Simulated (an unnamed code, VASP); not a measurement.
# Cross-check of NbC (Niobocarbide) between VASP and the unnamed code

Wanted: the spread between two codes on one cell, functional and k mesh. The structure shown is the end of the unnamed-code relaxation below.

Method: plane waves, with VASP 6.6.1 beside it; PBEsol, in the unnamed code.

## Step 1: The structure

Symmetry: Immm, No. 71, orthorhombic system. Conventional cell: a = 3.112 Å, b = 3.241 Å, c = 4.436 Å, α = 90.00°, β = 90.00°, γ = 90.00°. C has 6 Nb at 2.22 to 2.25 Å nearest. Nb has 6 C at 2.22 to 2.25 Å nearest. Farther neighbours are not listed.

## Step 2: unnamed code: relaxation, PBEsol

The unnamed code runs on its PAW soft_1 files.

This run makes the geometry at which the two programs are then compared.

input.yaml reads:

```yaml
crystal:
  lattice:
    - [0.0415178411, 2.2501104871, 2.2203399465]
    - [2.2501104871, 0.0415178411, 2.2203399465]
    - [2.2916283282, 2.2916283282, 0.0]
  atoms:
    - { symbol: C, position: [0.5, 0.5, 0.5] }
    - { symbol: Nb, position: [0.0, 0.0, 0.0] }
  conventional_axes: [[0, 0, 1], [1, -1, 0], [1, 1, -1]]
kpoints:
  mp_grid: { grid: [16, 16, 16] }
hamiltonian:
  xc: pbesol
  pseudopotentials: { kind: paw, paw: { folder: soft_1 }, xc_functional: pbe }
scf:
  occupations: { method: methfessel_paxton, width: 0.2 }
output:
  forces: true
  stress: true
  eigenvalues: true
relax:
  adjacent_minimum: "off"
  f_tol: 0.001
  max_steps: 60
  cell: { stress_tol: 0.01, fix: [a, angles] }
```

On the command line:

```console
$ dft run input.yaml --threads 4 --pin off --max-ram 10240MiB --backend cpu --events-out ev --progress --plain --runs-dir out
```

Numbers of over 12 decimals in the logs are rounded to 6 here.

What it wrote:

```text
Engine: dft, aarch64-unknown-linux-gnu
Pseudopotentials: kind: paw
Pseudopotential: C, paw, valence charge 4, recommended cutoff 420 eV (normal), soft_1/C.paw
Pseudopotential: Nb, paw, valence charge 13, recommended cutoff 420 eV (normal), soft_1/Nb.paw
Functional definition: PBEsol
  exchange = pbesol_x
  correlation = pbesol_c
Crystal: 2 atoms, lattice volume = 22.475 Å³
Basis set: ecut = 420 eV, 435 PW (Γ), exchange–correlation on 48×48×48 points (8 copies of the dense FFT grid, shifted against one another)
Bands: 13, of which v1, the nominal top of the filled ones, is band 9 counted from 1 (8 counted from 0)
Symmetry: 8 space group operations
Space group: Immm (ITA 71), of the structure as read, at distance tolerance 2.8e-5 Å
k-points: 621 of 4096
Non-local potential: C, projectors of the file, l = 0: 2, l = 1: 2, l = 2: 1
Non-local potential: Nb, projectors of the file, l = 0: 3, l = 1: 2, l = 2: 2, l = 3: 1
PAW form: soft (Blöchl's): semilocal exchange-correlation on the pseudo side does not see the compensation charge
PAW frozen core: C, regenerated for the run's functional, and the local potential with it (the file was generated under x = pbe(κ = 0.804, μ = 0.219515), c = pbe(β = 0.066725))
PAW frozen core: Nb, regenerated for the run's functional, and the local potential with it (the file was generated under x = pbe(κ = 0.804, μ = 0.219515), c = pbe(β = 0.066725))
PAW one-centre angular grid: C, 110 points (default); XC on 64 Gauss nodes
PAW one-centre angular grid: Nb, 590 points (default); XC on 64 Gauss nodes
Initial density: superposition of atomic densities (chi_scale 0.1, normalization cell, long waves kept (reshape's long-wave potential 0.00 eV rms))
Initial wavefunctions: pseudopotential atomic-orbital guess
Functional: x = pbesol(κ = 0.804, μ = 0.123457), c = pbesol(β = 0.046)
SCF iter   1: F=—  HF=-4745.525744 eV  |F-HF|=—  |Δ(HF+E_count)|=         —  Δρ=1.58e-1  dr2=8.35e0  ethr=3.10e-3  ⟨swp⟩=5.0  Hψ=38624  notcnv=0
preconditioner: auto → none  [metal: Δε(μ)=0.005 eV  Ē_g=10.561 eV  σ=0.200 eV  W_gap=0.02  n_scr=8 (ndim 8)  ℏωp=23.5 eV  f_vac=0.000  D(μ)=0.65/eV (n_scr^D=0)  sad-step TF]
SCF iter   2: F=—  HF=-4744.451766 eV  |F-HF|=—  |Δ(HF+E_count)|=    1.07e0  S|Δr|=    0.00e0  Δρ=1.13e-1  dr2=4.23e0  ethr=3.10e-3  ⟨swp⟩=2.1  Hψ=15775  notcnv=0  defer=151
SCF iter   3: F=—  HF=-4743.411567 eV  |F-HF|=—  |Δ(HF+E_count)|=    1.04e0  S|Δr|=    0.00e0  Δρ=1.98e-2  dr2=1.23e-1  ethr=3.10e-3  ⟨swp⟩=5.0  Hψ=64649  notcnv=0  defer=9
automatic band count: the SCF goes on with 17 bands, as 13 were too few: the levels above may hold too much charge
SCF iter   4: F=—  HF=-4743.386629 eV  |F-HF|=—  |Δ(HF+E_count)|=   2.49e-2  S|Δr|=    0.00e0  Δρ=1.05e-3  dr2=5.86e-5  ethr=7.25e-4  ⟨swp⟩=1.0  Hψ=15525  notcnv=0  defer=51
SCF iter   5: F=—  HF=-4743.386781 eV  |F-HF|=—  |Δ(HF+E_count)|=   1.52e-4  S|Δr|=    0.00e0  Δρ=2.28e-4  dr2=9.01e-6  ethr=3.45e-7  ⟨swp⟩=2.8  Hψ=14504  notcnv=0  defer=51
SCF iter   6: F=—  HF=-4743.386782 eV  |F-HF|=—  |Δ(HF+E_count)|=   7.00e-7  S|Δr|=    0.00e0  Δρ=3.10e-5  dr2=1.77e-7  ethr=5.30e-8  ⟨swp⟩=2.4  Hψ=13198  notcnv=0  defer=51
SCF iter   7: F=-4743.386782 eV  HF=-4743.386782 eV  |F-HF|=7.03e-10  |Δ(HF+E_count)|=   4.32e-8  S|Δr|=    0.00e0  Δρ=4.33e-6  dr2=2.49e-9  ethr=5.88e-10  ⟨swp⟩=8.0  Hψ=48044  notcnv=0
SCF 1 converged in 7 iterations: F = -4743.386782 eV  dr2 = 2.49e-9
  greatest PAW one-centre occupation: 0.998 electrons in one spin orbital (limit 2), on the Nb atom at site 1 (counted from 0), in its partial waves of l = 0
relax step   1: F+E_penalty+E_count = -4743.38678186 eV  Δ(F+E_penalty+E_count) = +0.000e0 eV  max|allowed force component| = 3.155e-30 eV/Å  Δτ_max = 0.0000 Å  P = -6.029 GPa  Ω = 22.475 Å³  fix = [a, alpha, beta, gamma]  reactions: a -14.813 GPa  (7 SCF iters, dr2 threshold 1.00e-7 eV, accepted)
[...]
relax step   2: F+E_penalty+E_count = -4743.38719125 eV  Δ(F+E_penalty+E_count) = -4.094e-4 eV  max|allowed force component| = 3.057e-30 eV/Å  Δτ_max = 0.0000 Å  P = -3.616 GPa  Ω = 22.295 Å³  energy of the carried Pulay correction = +1.579e-4 eV  fix = [a, alpha, beta, gamma]  reactions: a -13.350 GPa  (5 SCF iters, dr2 threshold 2.00e-7 eV, accepted)
[...]
relax step   3: F+E_penalty+E_count = -4743.38747361 eV  Δ(F+E_penalty+E_count) = -2.824e-4 eV  max|allowed force component| = 9.861e-32 eV/Å  Δτ_max = 0.0000 Å  P = -4.675 GPa  Ω = 22.373 Å³  energy of the carried Pulay correction = +8.926e-5 eV  fix = [a, alpha, beta, gamma]  reactions: a -14.000 GPa  (4 SCF iters, dr2 threshold 2.00e-7 eV, accepted)
[...]
relax step   4: F+E_penalty+E_count = -4743.38747425 eV  Δ(F+E_penalty+E_count) = -6.464e-7 eV  max|allowed force component| = 1.972e-30 eV/Å  Δτ_max = 0.0000 Å  P = -4.666 GPa  Ω = 22.373 Å³  energy of the carried Pulay correction = +8.986e-5 eV  fix = [a, alpha, beta, gamma]  reactions: a -13.995 GPa  (3 SCF iters, dr2 threshold 4.76e-10 eV, accepted)
[...]
relax step   5: F+E_penalty+E_count = -4743.38738748 eV  Δ(F+E_penalty+E_count) = +8.677e-5 eV  max|allowed force component| = 3.057e-30 eV/Å  Δτ_max = 0.0000 Å  P = -4.671 GPa  Ω = 22.373 Å³  fix = [a, alpha, beta, gamma]  reactions: a -13.998 GPa  stress off target by 8.21e-3 GPa on what of the cell is left free  SCF on the basis re-selected at this cell (its energy is not comparable with the rows above)  (4 SCF iters)
basis re-selected at this cell: Δ(F+E_penalty+E_count) = +8.677e-5 eV, ΔP = -0.005 GPa vs the last step (what re-selecting the basis moved, of the pressure what is left beyond the Pulay correction that the steps carried, after the strain that the cell walked since its last selection, with what the two solves' SCF thresholds leave and, on support functions, any second-order correction that the steps lacked; it is no m [...]
SCF converged after 4 iterations
Stability not checked: this state was not tested for a lower state beside it, because cold or Methfessel-Paxton smearing, or corrected tetrahedra, fill the levels in a way that the test cannot read (fill_not_monotonic; see scf.lower_state_search)
Free energy (F): -4743.387387 eV
Harris-Foulkes:  -4743.387387 eV  (|F-HF|=9.09e-13)
Internal energy: -4743.386777 eV  (E = F + TS)
E sigma→0 (E₀):  -4743.387235 eV
Entropy (-TS):   -0.000610 eV (-0.305 meV/atom)
Fermi energy:    18.638912 eV
--- Per-component energies (eV) ---
  E_band       = -34.592195
  E_kinetic    = 459.660441
  E_local      = -650.903231  (includes V_loc(G=0)·N_el)
  E_nonlocal   = 117.287703
  E_hartree    = 212.071577
  E_xc         = -212.746728
  E_vxc        = -259.756454  (∫ρ·V_xc dr)
  E_paw        = -3121.305399  (= ΣΔE_a)
  E_vpaw       = -125.023847  (= ΣTr[D̂ρ^β])
  E_aug_tail   = 0.000047  (compensation charges beyond the density's cutoff)
  E_ewald      = -1547.660998
  E_core_change = 0.209810  (= ΣΔE_core)
  E_smearing   = -0.000610  (= −TS)
  E_closure    = 0.000000  (closes the sum)
  Σ components = -4743.387387   (vs F -4743.387387, Δ=0.00e0)
--- Forces (eV/Å), atoms counted from 1 ---
  atom   1  C      0.00000000     0.00000000     0.00000000
  atom   2  Nb     0.00000000     0.00000000     0.00000000
  max |Σ_I F_I| component: 6.51e-30 eV/Å
--- Stress (GPa, compression-positive) ---
       -7.002998      -6.994788      -0.000000
       -6.994788      -7.002998      -0.000000
       -0.000000      -0.000000      -0.008026
  P = ⅓ Tr σ = -4.6713 GPa (-46.713 kbar)
--- Band table (eV; the first three rows and the last of 621) ---
  k-point 0: bands = [... 5 lower, 17.0171, 17.3683, 17.5434, 18.2875, 18.4883, 18.5781, 18.9414, 19.0769, ... 4 higher]
  k-point 1: bands = [... 5 lower, 16.6642, 17.0760, 17.3382, 17.9107, 17.9995, 18.6267, 19.9172, 19.9768, ... 4 higher]
  k-point 2: bands = [... 5 lower, 15.8276, 16.3227, 16.5419, 17.9188, 18.1157, 19.0322, 21.1621, 21.2528, ... 4 higher]
  k-point 620: bands = [... 5 lower, 14.4256, 14.8959, 17.0906, 17.5182, 20.6604, 21.8808, 21.9019, 25.2507, ... 4 higher]
--- Relaxed structure (4 steps of the walk, 4 accepted, 1 SCFs on fresh bases) ---
  F+E_penalty+E_count = -4743.38738748 eV   max|allowed force component| = 3.057e-30 eV/Å   (the final SCF, on the basis selected at the relaxed cell)
  cell:  # Å, volume = 22.3727 Å³
    - [0.045385, 2.246244, 2.217955]
    - [2.246244, 0.045385, 2.217955]
    - [2.2916283282, 2.2916283282, -2.4612337929060564e-19]
  atoms:
    - { symbol: C, position: [0.500000, 0.500000, 0.500000] }
    - { symbol: Nb, position: [0, 0, 0] }
```

Wall time 26 s (4 threads of Arm Neoverse N1, shared host); peak memory 0.53 GiB.

## Step 3: VASP: single point, PBEsol, pair 1

The same cell, functional, mesh and smearing now go to VASP, with its own data sets.

Lines of VASP's logs that name or quote its potential files are left out.

INCAR reads:

```
SYSTEM = NbC
PREC = Accurate
ENCUT = 600
EDIFF = 1E-06
NELM = 120
ISMEAR = 1
SIGMA = 0.2
LREAL = .FALSE.
ALGO = Normal
GGA = PS
NBANDS = 14
LASPH = .TRUE.
LORBIT = 11
LWAVE = .FALSE.
LCHARG = .FALSE.
ISIF = 2
GGA_COMPAT = .FALSE.
KPAR = 2
```

POSCAR reads:

```
NbC
1.0
    0.0453846887      2.2462436395      2.2179553912
    2.2462436395      0.0453846887      2.2179553912
    2.2916283282      2.2916283282      0.0000000000
C Nb
1 1
Direct
    0.5000000000      0.5000000000      0.5000000000
    0.0000000000      0.0000000000      0.0000000000
```

KPOINTS reads:

```
Automatic mesh
0
Gamma
16 16 16
0 0 0
```

The projector-augmented-wave data sets are C and Nb_sv (PBE family, release 64).

On the command line:

```console
$ mpirun -np 2 vasp_std
```

What it wrote:

```text
[banner, memory and clock lines left out]
running    2 mpi-ranks, on    1 nodes
 distrk:  each k-point on    1 cores,    2 groups
 distr:  one band on    1 cores,    1 groups

 POSCAR found type information on POSCAR C Nb
 POSCAR found :  2 types and       2 ions
|                                                                             |
|               ----> ADVICE to this user running VASP <----                  |
|                                                                             |
|     You enforced a specific xc type in the INCAR file but a different       |
|     [... a line on the potential file left out ...]
|     I HOPE YOU KNOW WHAT YOU ARE DOING!                                     |
|                                                                             |

 LDA part: xc-table for (Slater+PW92), standard interpolation
 POSCAR, INCAR and KPOINTS ok, starting setup
 FFT: planning ... GRIDC
 FFT: planning ... GRID_SOFT
 FFT: planning ... GRID
 WAVECAR not read
 entering main loop
       N       E                     dE             d eps       ncg     rms          rms(c)
DAV:   1     0.156340757557E+03    0.15634E+03   -0.98037E+03 17420   0.136E+03
DAV:   2    -0.167502491889E+02   -0.17309E+03   -0.16430E+03 19806   0.451E+02
DAV:   3    -0.248991597598E+02   -0.81489E+01   -0.78128E+01 25210   0.837E+01
DAV:   4    -0.254149221558E+02   -0.51576E+00   -0.51490E+00 24956   0.205E+01
DAV:   5    -0.254293863726E+02   -0.14464E-01   -0.14458E-01 26278   0.276E+00    0.129E+01
DAV:   6    -0.219592718091E+02    0.34701E+01   -0.93907E+00 26858   0.324E+01    0.362E+00
DAV:   7    -0.218449821064E+02    0.11429E+00   -0.54193E-01 22362   0.818E+00    0.243E+00
DAV:   8    -0.218385104510E+02    0.64717E-02   -0.18013E-01 25846   0.412E+00    0.129E+00
DAV:   9    -0.218290533099E+02    0.94571E-02   -0.40757E-02 22300   0.183E+00    0.404E-01
DAV:  10    -0.218291433183E+02   -0.90008E-04   -0.21545E-03 22772   0.498E-01    0.389E-02
DAV:  11    -0.218291272634E+02    0.16055E-04   -0.13272E-04 27106   0.108E-01    0.159E-02
DAV:  12    -0.218291270713E+02    0.19211E-06   -0.44273E-06 21756   0.263E-02
   1 F= -.21829127E+02 E0= -.21828923E+02  d E =-.611799E-03
```

From OUTCAR (step 3):

```text
ion  position               nearest neighbor table
   1  0.500  0.500  0.500-   2 2.22   2 2.22   2 2.25   2 2.25   2 2.25   2 2.25
   2  0.000  0.000  0.000-   1 2.22   1 2.22   1 2.25   1 2.25   1 2.25   1 2.25

  LATTYP: Found a body centered orthorhombic cell.
 ALAT       =     3.1124845771
 B/A-ratio  =     1.0412427054
 C/A-ratio  =     1.4251992813

 Subroutine GETGRP returns: Found  8 space group operations
 (whereof  8 operations were pure point group operations)

The static configuration has the point symmetry D_2h.

 Found    621 irreducible k-points:

   k-points           NKPTS =    621   k-points in BZ     NKDIM =    621   number of bands    NBANDS=     14

   dimension x,y,z NGX =    28 NGY =   28 NGZ =   28
   dimension x,y,z NGXF=    56 NGYF=   56 NGZF=   56

   ENCUT  =  600.0 eV  44.10 Ry    6.64 a.u.   6.31  6.31  6.47*2*pi/ulx,y,z

   NELECT =      17.0000    total number of electrons

 k-points in reciprocal lattice and weights: Automatic mesh
   0.00000000  0.00000000  0.00000000       0.000
   0.06250000 -0.00000000  0.00000000       0.001
   0.12500000 -0.00000000  0.00000000       0.001
   0.18750000 -0.00000000  0.00000000       0.001
   0.25000000 -0.00000000  0.00000000       0.001
   0.31250000  0.00000000  0.00000000       0.001
   0.37500000 -0.00000000  0.00000000       0.001
   0.43750000 -0.00000000  0.00000000       0.001
   0.50000000 -0.00000000  0.00000000       0.000
[...]
0.25000000  0.25000000  0.50000000       0.000
  -0.25000000  0.25000000  0.50000000       0.000

 average (electrostatic) potential at core
       1 -42.5856       2 -76.7411

 E-fermi :  12.4214

 k-point     1 :       0.0000    0.0000    0.0000
  band No.  band energies     occupation
    ...
      7      11.1495      2.00000
      8      11.3252      2.00000
      9      12.0715      2.03287
     10      12.2727      1.94833
     11      12.3627      1.47381
     12      12.7207     -0.05562
     13      12.8572     -0.00860
     14      20.0474      0.00000

 k-point     2 :       0.0625   -0.0000    0.0000
  band No.  band energies     occupation
    ...
      6      10.6705      2.00000
      7      10.8037      2.00000
      8      11.1115      2.00000
      9      11.4602      2.00000
     10      11.6149      2.00000
     11      12.5683      0.05734
     12      13.6625     -0.00000
     13      13.8490     -0.00000
     14      20.2417      0.00000

 k-point     3 :       0.1250   -0.0000    0.0000
  band No.  band energies     occupation
    ...
      6       9.9137      2.00000
      7       9.9436      2.00000
      8      10.2873      2.00000
      9      11.4702      2.00000
     10      11.7110      2.00001
     11      12.8934     -0.00423
     12      14.9741     -0.00000
     13      15.1623     -0.00000
     14      20.7406      0.00000

  Total       -1.0533076     -1.0533076     -0.0768561     -0.9777132      0.0000000      0.0000000
  in kB      -75.4304304    -75.4304304     -5.5038889    -70.0168970      0.0000000      0.0000000
  external PRESSURE =     -52.1215832 kB  Pullay stress =       0.0000000 kB

  energy-cutoff  :      600.00
  volume of cell :       22.37
      direct lattice vectors                 reciprocal lattice vectors
     0.045384689  2.246243639  2.217955391    -0.227184027  0.227184027  0.225432848
     2.246243639  0.045384689  2.217955391     0.227184027 -0.227184027  0.225432848
     2.291628328  2.291628328  0.000000000     0.218185468  0.218185468 -0.225432848

 POSITION                                       TOTAL-FORCE (eV/Angst)
 -----------------------------------------------------------------------------------
      2.29163      2.29163      2.21796         0.000000      0.000000      0.000000
      0.00000      0.00000      0.00000        -0.000000     -0.000000      0.000000
 -----------------------------------------------------------------------------------
    total drift:                               -0.000000      0.000000      0.000000

  FREE ENERGIE OF THE ION-ELECTRON SYSTEM (eV)
  ---------------------------------------------------
  free  energy   TOTEN  =       -21.8291270713 eV

  energy  without entropy=      -21.8285152719  energy(sigma->0) =      -21.82892314

 total charge
# of ion       s       p       d       tot
------------------------------------------
    1        0.872   1.522   0.000   2.394
    2        2.167   6.082   2.395  10.645
--------------------------------------------------
tot          3.040   7.604   2.395  13.039

[... 3 further parts left out ...]
```

This run has no spin polarisation. Its electron count is odd, so without a moment it is a metal by construction.

## Step 4: Side by side

Known differences besides the potentials themselves: the cutoff is 420 eV in the unnamed code and 600 eV in VASP; the unnamed code makes its cores anew for this functional, VASP keeps those of its PBE data sets; the unnamed code's pressure holds a Pulay correction, VASP's none. Total energies have different zeros and are not compared.

The two programs side by side:

| quantity | unnamed code | VASP | difference |
| --- | --- | --- | --- |
| pressure (GPa) | -4.67 | -5.21 | +0.54 |

## Step 5: unnamed code: relaxation, PBEsol

This run makes the geometry at which the two programs are then compared. The cell compared in this pair holds 22.48 Å³, against 22.37 Å³ for the pair before.

The structure compared here is the end of the unnamed-code relaxation.

Edit input.yaml of step 2 so:

```diff
@@ -2,5 +2,5 @@
   lattice:
-    - [0.0415178411, 2.2501104871, 2.2203399465]
-    - [2.2501104871, 0.0415178411, 2.2203399465]
-    - [2.2916283282, 2.2916283282, 0.0]
+    - [0.0565090981, 2.2573680489, 2.2179553912]
+    - [2.2573680489, 0.0565090981, 2.2179553912]
+    - [2.3138771469, 2.3138771469, 0.0]
   atoms:
```

On the command line:

```console
$ dft run input.yaml --threads 4 --pin off --max-ram 10240MiB --backend cpu --events-out ev --progress --plain --runs-dir out
```

What it wrote:

```text
[...]
Crystal: 2 atoms, lattice volume = 22.590 Å³
Basis set: ecut = 420 eV, 439 PW (Γ), exchange–correlation on 48×48×48 points (8 copies of the dense FFT grid, shifted against one another)
Bands: 13, of which v1, the nominal top of the filled ones, is band 9 counted from 1 (8 counted from 0)
Symmetry: 8 space group operations
[...]
k-points: 621 of 4096
[...]
k-point 620: bands = [... 5 lower, 14.3447, 14.8286, 16.9070, 17.4743, 20.5562, 21.7503, 21.7823, 25.1251, ... 4 higher]
--- Relaxed structure (5 steps of the walk, 5 accepted, 1 SCFs on fresh bases) ---
[...]
cell:  # Å, volume = 22.4828 Å³
    - [0.060360, 2.253517, 2.215191]
    - [2.253517, 0.060360, 2.215191]
    - [2.3138771469, 2.3138771469, -5.21625102339198e-11]
  atoms:
    - { symbol: C, position: [0.5, 0.5, 0.500000] }
    - { symbol: Nb, position: [0, 0, 0] }
[key lines of the parts left out:]
SCF converged after 4 iterations
Free energy (F): -4743.365701 eV
Fermi energy:    18.537641 eV
P = ⅓ Tr σ = -6.0050 GPa (-60.050 kbar)
```

Wall time 30 s (4 threads of Arm Neoverse N1, shared host); peak memory 0.53 GiB.

[end of part 1 of 2]

[Lines on the potential files, build, host, timing and source positions are cut from VASP's logs without a mark.]

[Logs are printed without paths, hosts, clocks, repeated set-up lines and the standing remarks that a program may print on its own settings, such as how far it seeks lower states.]

[Hosts, paths, dates, database ids (printed as entryN), source tags and the programs' standing remarks are cut or masked in the printed files.]

[VASP runs that did not converge can be left out without a line of their own.]
